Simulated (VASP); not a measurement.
# Cd (Fm-3m) in VASP: settings compared

Aim: see how the results for Cd move with the level of theory and the settings. Levels: r2SCAN, PBE0, PBE+D2. Tasks: phonons, electric field gradients, optical spectrum, density of states.

Everything below comes from runs of VASP 6.6.1. Logs are shortened: lines on timing, memory, paths and dates and some standing lists are left out, and cuts for length are marked.

**1. The structure**

Symmetry: Fm-3m, No. 225, cubic system. Conventional cell: a = 4.436 Å, b = 4.436 Å, c = 4.436 Å, α = 90.00°, β = 90.00°, γ = 90.00°. Around Cd (site symmetry m-3m) lie 12 Cd at 3.14 Å.

This isn't the form of Cd at room conditions, which is hcp.

**2. Phonons, r2SCAN**

POSCAR

```
Cd
1.0
    0.0000000000      2.2181497500      2.2181497500
    2.2181497500      0.0000000000      2.2181497500
    2.2181497500      2.2181497500      0.0000000000
Cd
1
Direct
    0.0000000000      0.0000000000      0.0000000000
```

INCAR.step1

```
ALGO = Normal
EDIFF = 1E-8
EDIFFG = -0.002
ENCUT = 600
IBRION = 2
ISIF = 3
ISMEAR = 1
LASPH = T
LCHARG = F
LMIXTAU = T
LREAL = F
LWAVE = F
METAGGA = R2SCAN
NELM = 80
NSW = 40
PREC = Accurate
SIGMA = 0.1
```

INCAR.step2

```
ALGO = Normal
EDIFF = 1E-8
ENCUT = 600
IBRION = 6
ISIF = 2
ISMEAR = 1
LASPH = T
LCHARG = F
LMIXTAU = T
LREAL = F
LWAVE = F
METAGGA = R2SCAN
NELM = 80
NFREE = 2
NSW = 1
POTIM = 0.015
PREC = Accurate
SIGMA = 0.1
```

KPOINTS

```
k-points
0
Gamma
  7 7 7
```

Potentials or basis: VASP PAW PBE potentials, release 64 (Cd).

The run is started by

```
> cat potpaw_PBE.64/Cd/POTCAR > POTCAR
> cp INCAR.step1 INCAR
> mpirun -np 1 vasp_std > vasp.out
> cp CONTCAR POSCAR
> cp INCAR.step2 INCAR
> mpirun -np 1 vasp_std > vasp.out
```

OUTCAR:

```text
EDIFF = 1E-8
   ENCUT = 600
   IBRION = 6
   ISIF = 2
   ISMEAR = 1
   LASPH = T
   LREAL = F
   METAGGA = R2SCAN
   NELM = 80
   NFREE = 2
   NSW = 1
   POTIM = 0.015
   PREC = Accurate

 ion  position               nearest neighbor table
   1  0.000  0.000  0.000-

  LATTYP: Found a face centered cubic cell.
 ALAT       =     4.4200441866

  Lattice vectors:

 A1 = (   0.0000000000,   2.2100220933,   2.2100220933)
 A2 = (   2.2100220933,   0.0000000000,   2.2100220933)
 A3 = (   2.2100220933,   2.2100220933,   0.0000000000)

Analysis of symmetry for initial positions (statically):
=====================================================================
 Subroutine PRICEL returns:
 Original cell was already a primitive cell.

 Routine SETGRP: Setting up the symmetry group for a
 face centered cubic supercell.

 Subroutine GETGRP returns: Found 48 space group operations
 (whereof 48 operations were pure point group operations)
 out of a pool of 48 trial point group operations.

The static configuration has the point symmetry O_h .

Analysis of symmetry for dynamics (positions and initial velocities):
=====================================================================
 Subroutine PRICEL returns:
 Original cell was already a primitive cell.

 Routine SETGRP: Setting up the symmetry group for a
 face centered cubic supercell.

 Subroutine GETGRP returns: Found 48 space group operations
 (whereof 48 operations were pure point group operations)
 out of a pool of 48 trial point group operations.

The dynamic configuration has the point symmetry O_h .

 Subroutine INISYM returns: Found 48 space group operations
 (whereof 48 operations are pure point group operations),
 and found     1 'primitive' translations

----------------------------------------------------------------------------------------

                                     Primitive cell

  volume of cell :      21.5884

  direct lattice vectors                    reciprocal lattice vectors
     0.000000000  2.210022093  2.210022093    -0.226242082  0.226242082  0.226242082
     2.210022093  0.000000000  2.210022093     0.226242082 -0.226242082  0.226242082
     2.210022093  2.210022093  0.000000000     0.226242082  0.226242082 -0.226242082

  length of vectors
     3.125443217  3.125443217  3.125443217     0.391862781  0.391862781  0.391862781

  position of ions in fractional coordinates (direct lattice)
     0.000000000  0.000000000  0.000000000

  ion indices of the primitive-cell ions
   primitive index   ion index
                 1           1

----------------------------------------------------------------------------------------

 KPOINTS: k-points

Automatic generation of k-mesh.
 Grid dimensions read from file:
 generate k-points for:    7    7    7

 Generating k-lattice:

  Cartesian coordinates                     Fractional coordinates (reciprocal lattice)
    -0.032320297  0.032320297  0.032320297     0.142857143  0.000000000  0.000000000
     0.032320297 -0.032320297  0.032320297     0.000000000  0.142857143  0.000000000
     0.032320297  0.032320297 -0.032320297     0.000000000  0.000000000  0.142857143

  Length of vectors
     0.055980397  0.055980397  0.055980397

  Shift w.r.t. Gamma in fractional coordinates (k-lattice)
     0.000000000  0.000000000  0.000000000

 Subroutine IBZKPT returns following result:
 ===========================================

 Found     20 irreducible k-points:

 Following reciprocal coordinates:
            Coordinates               Weight
  0.000000  0.000000  0.000000      1.000000
  0.142857  0.000000  0.000000      8.000000
  0.285714  0.000000  0.000000      8.000000
  0.428571  0.000000  0.000000      8.000000
  0.142857  0.142857  0.000000      6.000000
  0.285714  0.142857  0.000000     24.000000
[... 12 lines left out ...]
 -0.428571  0.428571  0.142857     24.000000
 -0.285714  0.428571  0.142857     24.000000
   k-points           NKPTS =     20   k-points in BZ     NKDIM =     20   number of bands    NBANDS=     10
   number of dos      NEDOS =    301   number of ions     NIONS =      1
   total plane-waves  NPLWV =  21952
   dimension x,y,z NGX =    28 NGY =   28 NGZ =   28
   dimension x,y,z NGXF=    56 NGYF=   56 NGZF=   56
   ions per type =               1
   NGX,Y,Z   is equivalent  to a cutoff of  14.89, 14.89, 14.89 a.u.
   NGXF,Y,Z  is equivalent  to a cutoff of  29.79, 29.79, 29.79 a.u.
 SYSTEM =  unknown system
   PREC   = accura    normal or accurate (medium, high low for compatibility)
   ISTART =      0    job   : 0-new  1-cont  2-samecut
   ICHARG =      2    charge: 1-file 2-atom 10-const
   ISPIN  =      1    spin polarized calculation?
   LNONCOLLINEAR =      F non collinear calculations
   LSORBIT =      F    spin-orbit coupling
   LASPH  =      T    aspherical Exc in radial PAW
   ENCUT  =  600.0 eV  44.10 Ry    6.64 a.u.   6.24  6.24  6.24*2*pi/ulx,y,z
   NELM   =     80;   NELMIN=  2; NELMDL=  0     # of ELM steps
   EDIFF  = 0.1E-07   stopping-criterion for ELM
   LREAL  =      F    real-space projection
   EDIFFG = 0.1E-06   stopping-criterion for IOM
   NSW    =     49    number of steps for IOM
   IBRION =      6    ionic relax: 0-MD 1-quasi-New 2-CG
   NFREE  =      2    steps in history (QN), initial steepest desc. (CG)
   ISIF   =      2    stress and relaxation
   ISYM   =      2    0-nonsym 1-usesym 2-fastsym
   POTIM  = 0.0150    time-step for ionic-motion
   TEBEG  =    0.0;   TEEND  =   0.0 temperature during run
   PSTRESS=    0.0 pullay stress
   NELECT =      12.0000    total number of electrons
   NUPDOWN=      -1.0000    fix difference up-down
   EMIN   =  10.00;   EMAX   =-10.00  energy-range for DOS
   EFERMI =   0.00;   METHOD = LEGACY
   ISMEAR =     1;   SIGMA  =   0.10  broadening in eV -4-tet -1-fermi 0-gaus
   EFERMI_NEDOS =   21; number of points for ismear=-14 and -15
   IALGO  =     38    algorithm
   IMIX   =      4    mixing-type and parameters
     AMIX     =   0.40;   BMIX     =  1.00
     AMIX_MAG =   1.60;   BMIX_MAG =  1.00
  volume/ion in A,a.u.               =      21.59       145.69
  Fermi-wavevector in a.u.,A,eV,Ry     =   1.346052  2.543670 24.651812  1.811857
  Thomas-Fermi vector in A             =   2.473916
   LORBIT       =      0    0 simple, 1 ext, 2 COOP (PROOUT), +10 PAW based schemes
   METAGGA = R2SCAN    functional components
   LHFCALC =     F    Hartree Fock is set to
   AEXX    =    0.0000 exact exchange contribution
   IVDW    =     0    specifies the selected vdW correction
   LEPSILON=     F    determine dielectric tensor
   LRPA    =     F    only Hartree local field effects (RPA)
 finite differences with symmetry
 non-spin polarized calculation
 Methfessel and Paxton  Order N= 1 SIGMA  =   0.10
  energy-cutoff  :      600.00
  volume of cell :       21.59
 maximum number of plane-waves:       726
 NGX is ok and might be reduce to    28
   NGX = 13   NGY = 13   NGZ = 13

--------------------------------------- Ionic step        1  -------------------------------------------

 number of electron      12.0000002 magnetization

 Free energy of the ion-electron system (eV)
  ---------------------------------------------------
  ext. energy  EPLUGINS =         0.00000000
  ---------------------------------------------------
  free energy    TOTEN  =       -20.12037237 eV

  energy without entropy =      -20.12057631  energy(sigma->0) =      -20.12044035

------------------------ aborting loop because EDIFF is reached ----------------------------------------

  FORCE on cell =-STRESS in cart. coord.  units (eV):
  Direction    XX          YY          ZZ          XY          YZ          ZX
  --------------------------------------------------------------------------------------
  -------------------------------------------------------------------------------------
  Total        0.0008346      0.0008346      0.0008346      0.0000000      0.0000000      0.0000000
  in kB        0.0619412      0.0619412      0.0619412      0.0000000      0.0000000      0.0000000
  external PRESSURE =       0.0619412 kB  Pullay stress =       0.0000000 kB

 VOLUME and BASIS-vectors are now :
 -----------------------------------------------------------------------------
  energy-cutoff  :      600.00
  volume of cell :       21.59
      direct lattice vectors                 reciprocal lattice vectors
     0.000000000  2.210022093  2.210022093    -0.226242082  0.226242082  0.226242082
     2.210022093  0.000000000  2.210022093     0.226242082 -0.226242082  0.226242082
     2.210022093  2.210022093  0.000000000     0.226242082  0.226242082 -0.226242082
[... 36 lines left out ...]
 POSITION                                       TOTAL-FORCE (eV/Angst)
 -----------------------------------------------------------------------------------
      0.01500      0.00000      0.00000         0.000000      0.000000      0.000000
 -----------------------------------------------------------------------------------
    total drift:                               -0.000016      0.000000      0.000000

  FREE ENERGIE OF THE ION-ELECTRON SYSTEM (eV)
  ---------------------------------------------------
  free  energy   TOTEN  =       -20.1203707668 eV

  energy  without entropy=      -20.1205747052  energy(sigma->0) =      -20.12043875

--------------------------------------- Ionic step        3  -------------------------------------------

 number of electron      12.0000001 magnetization

 Free energy of the ion-electron system (eV)
  ---------------------------------------------------
  ext. energy  EPLUGINS =         0.00000000
  ---------------------------------------------------
  free energy    TOTEN  =       -20.12037076 eV

  energy without entropy =      -20.12057470  energy(sigma->0) =      -20.12043874

 E-fermi :   2.6108     XC(G=0): -11.8377

 val. band max:        2.5266315119   @ k =  -0.4286   0.4286   0.0000
 cond. band min:       3.2193427408   @ k =   0.4286   0.0000   0.0000
 fundamental gap:      0.6927112289
 Fermi energy:         2.6107925210

 k-point     1 :       0.0000    0.0000    0.0000
  band No.  band energies     occupation
      1      -6.7389      2.00000
      2      -6.7389      2.00000
      3      -6.7389      2.00000
      4      -6.3524      2.00000
      5      -6.2662      2.00000
      6      -6.2662      2.00000
      7      17.3362      0.00000
      8      18.7127      0.00000
      9      18.7127      0.00000
     10      18.7127      0.00000

 k-point     2 :       0.1429    0.0000    0.0000
  band No.  band energies     occupation
      1      -6.8265      2.00000
      2      -6.6656      2.00000
      3      -6.6656      2.00000
      4      -6.2736      2.00000
      5      -6.2736      2.00000
      6      -5.7588      2.00000
      7      13.7375      0.00000
      8      17.6556      0.00000
      9      17.9713      0.00000
     10      17.9713      0.00000
[... 254 lines left out ...]
 POSITION                                       TOTAL-FORCE (eV/Angst)
 -----------------------------------------------------------------------------------
     -0.01500      0.00000      0.00000        -0.000000      0.000000      0.000000
 -----------------------------------------------------------------------------------
    total drift:                                0.000015     -0.000000     -0.000000

  FREE ENERGIE OF THE ION-ELECTRON SYSTEM (eV)
  ---------------------------------------------------
  free  energy   TOTEN  =       -20.1203707570 eV

  energy  without entropy=      -20.1205746954  energy(sigma->0) =      -20.12043874

 INTERNAL STRAIN TENSORS FROM DISPLACED ATOMS
 ============================================

 INTERNAL STRAIN TENSOR FOR ION    1 for displacements in x,y,z  (eV/Angst):
          X           Y           Z          XY          YZ          ZX
  --------------------------------------------------------------------------------
  x     0.00000     0.00000     0.00000     0.00000     0.00000     0.00000
  y     0.00000     0.00000     0.00000     0.00000     0.00000     0.00000
  z     0.00000     0.00000     0.00000     0.00000     0.00000     0.00000

 Eigenvectors and eigenvalues of the dynamical matrix
 ----------------------------------------------------

   1 f/i=    0.000000 THz     0.000000 2PiTHz    0.000000 cm-1     0.000000 meV
             X         Y         Z           dx          dy          dz
      0.000000  0.000000  0.000000    -0.684085    0.729402    0.000000

   2 f/i=    0.000000 THz     0.000000 2PiTHz    0.000000 cm-1     0.000000 meV
             X         Y         Z           dx          dy          dz
      0.000000  0.000000  0.000000     0.000000    0.000000    1.000000

   3 f/i=    0.000000 THz     0.000000 2PiTHz    0.000000 cm-1     0.000000 meV
             X         Y         Z           dx          dy          dz
      0.000000  0.000000  0.000000    -0.729402   -0.684085    0.000000

 ELASTIC MODULI CONTR FROM IONIC RELAXATION (kBar)
 Direction    XX          YY          ZZ          XY          YZ          ZX
 --------------------------------------------------------------------------------
 XX           0.0000      0.0000      0.0000      0.0000      0.0000      0.0000
 YY           0.0000      0.0000      0.0000      0.0000      0.0000      0.0000
 ZZ           0.0000      0.0000      0.0000      0.0000      0.0000      0.0000
 XY           0.0000      0.0000      0.0000      0.0000      0.0000      0.0000
 YZ           0.0000      0.0000      0.0000      0.0000      0.0000      0.0000
 ZX           0.0000      0.0000      0.0000      0.0000      0.0000      0.0000
 --------------------------------------------------------------------------------
```

Wall time 1.9 min (1 thread of Intel Xeon 6975P-C (Granite Rapids), shared host); peak memory 0.16 GiB.

Results:

| Quantity | Value |
| --- | --- |
| Relaxed volume | 21.59 Å³/atom |
| Relaxed cell | a = 3.125 Å, b = 3.125 Å, c = 3.125 Å, α = 60.00°, β = 60.00°, γ = 60.00° |
| Space group after relaxing (to 0.05 Å) | Fm-3m (No. 225) |

Step by step:
```
step  energy change (eV)  largest force (eV/Å)  pressure (GPa)  volume (Å³)
   1              0.0000                0.0000           -0.63        21.83
   2             -0.0005                0.0000            0.08        21.56
   3             -0.0005                0.0000            0.01        21.59
```

Final structure:
```yaml
crystal:
  lattice:
    - [0.00000, 2.21002, 2.21002]
    - [2.21002, 0.00000, 2.21002]
    - [2.21002, 2.21002, 0.00000]
  atoms:
    - { symbol: Cd, position: [0.00000, 0.00000, 0.00000] }
```

Caveat: the PAW data sets were made with another functional, which shifts forces and pressure a little.

(Continued in part 2 of 3.)
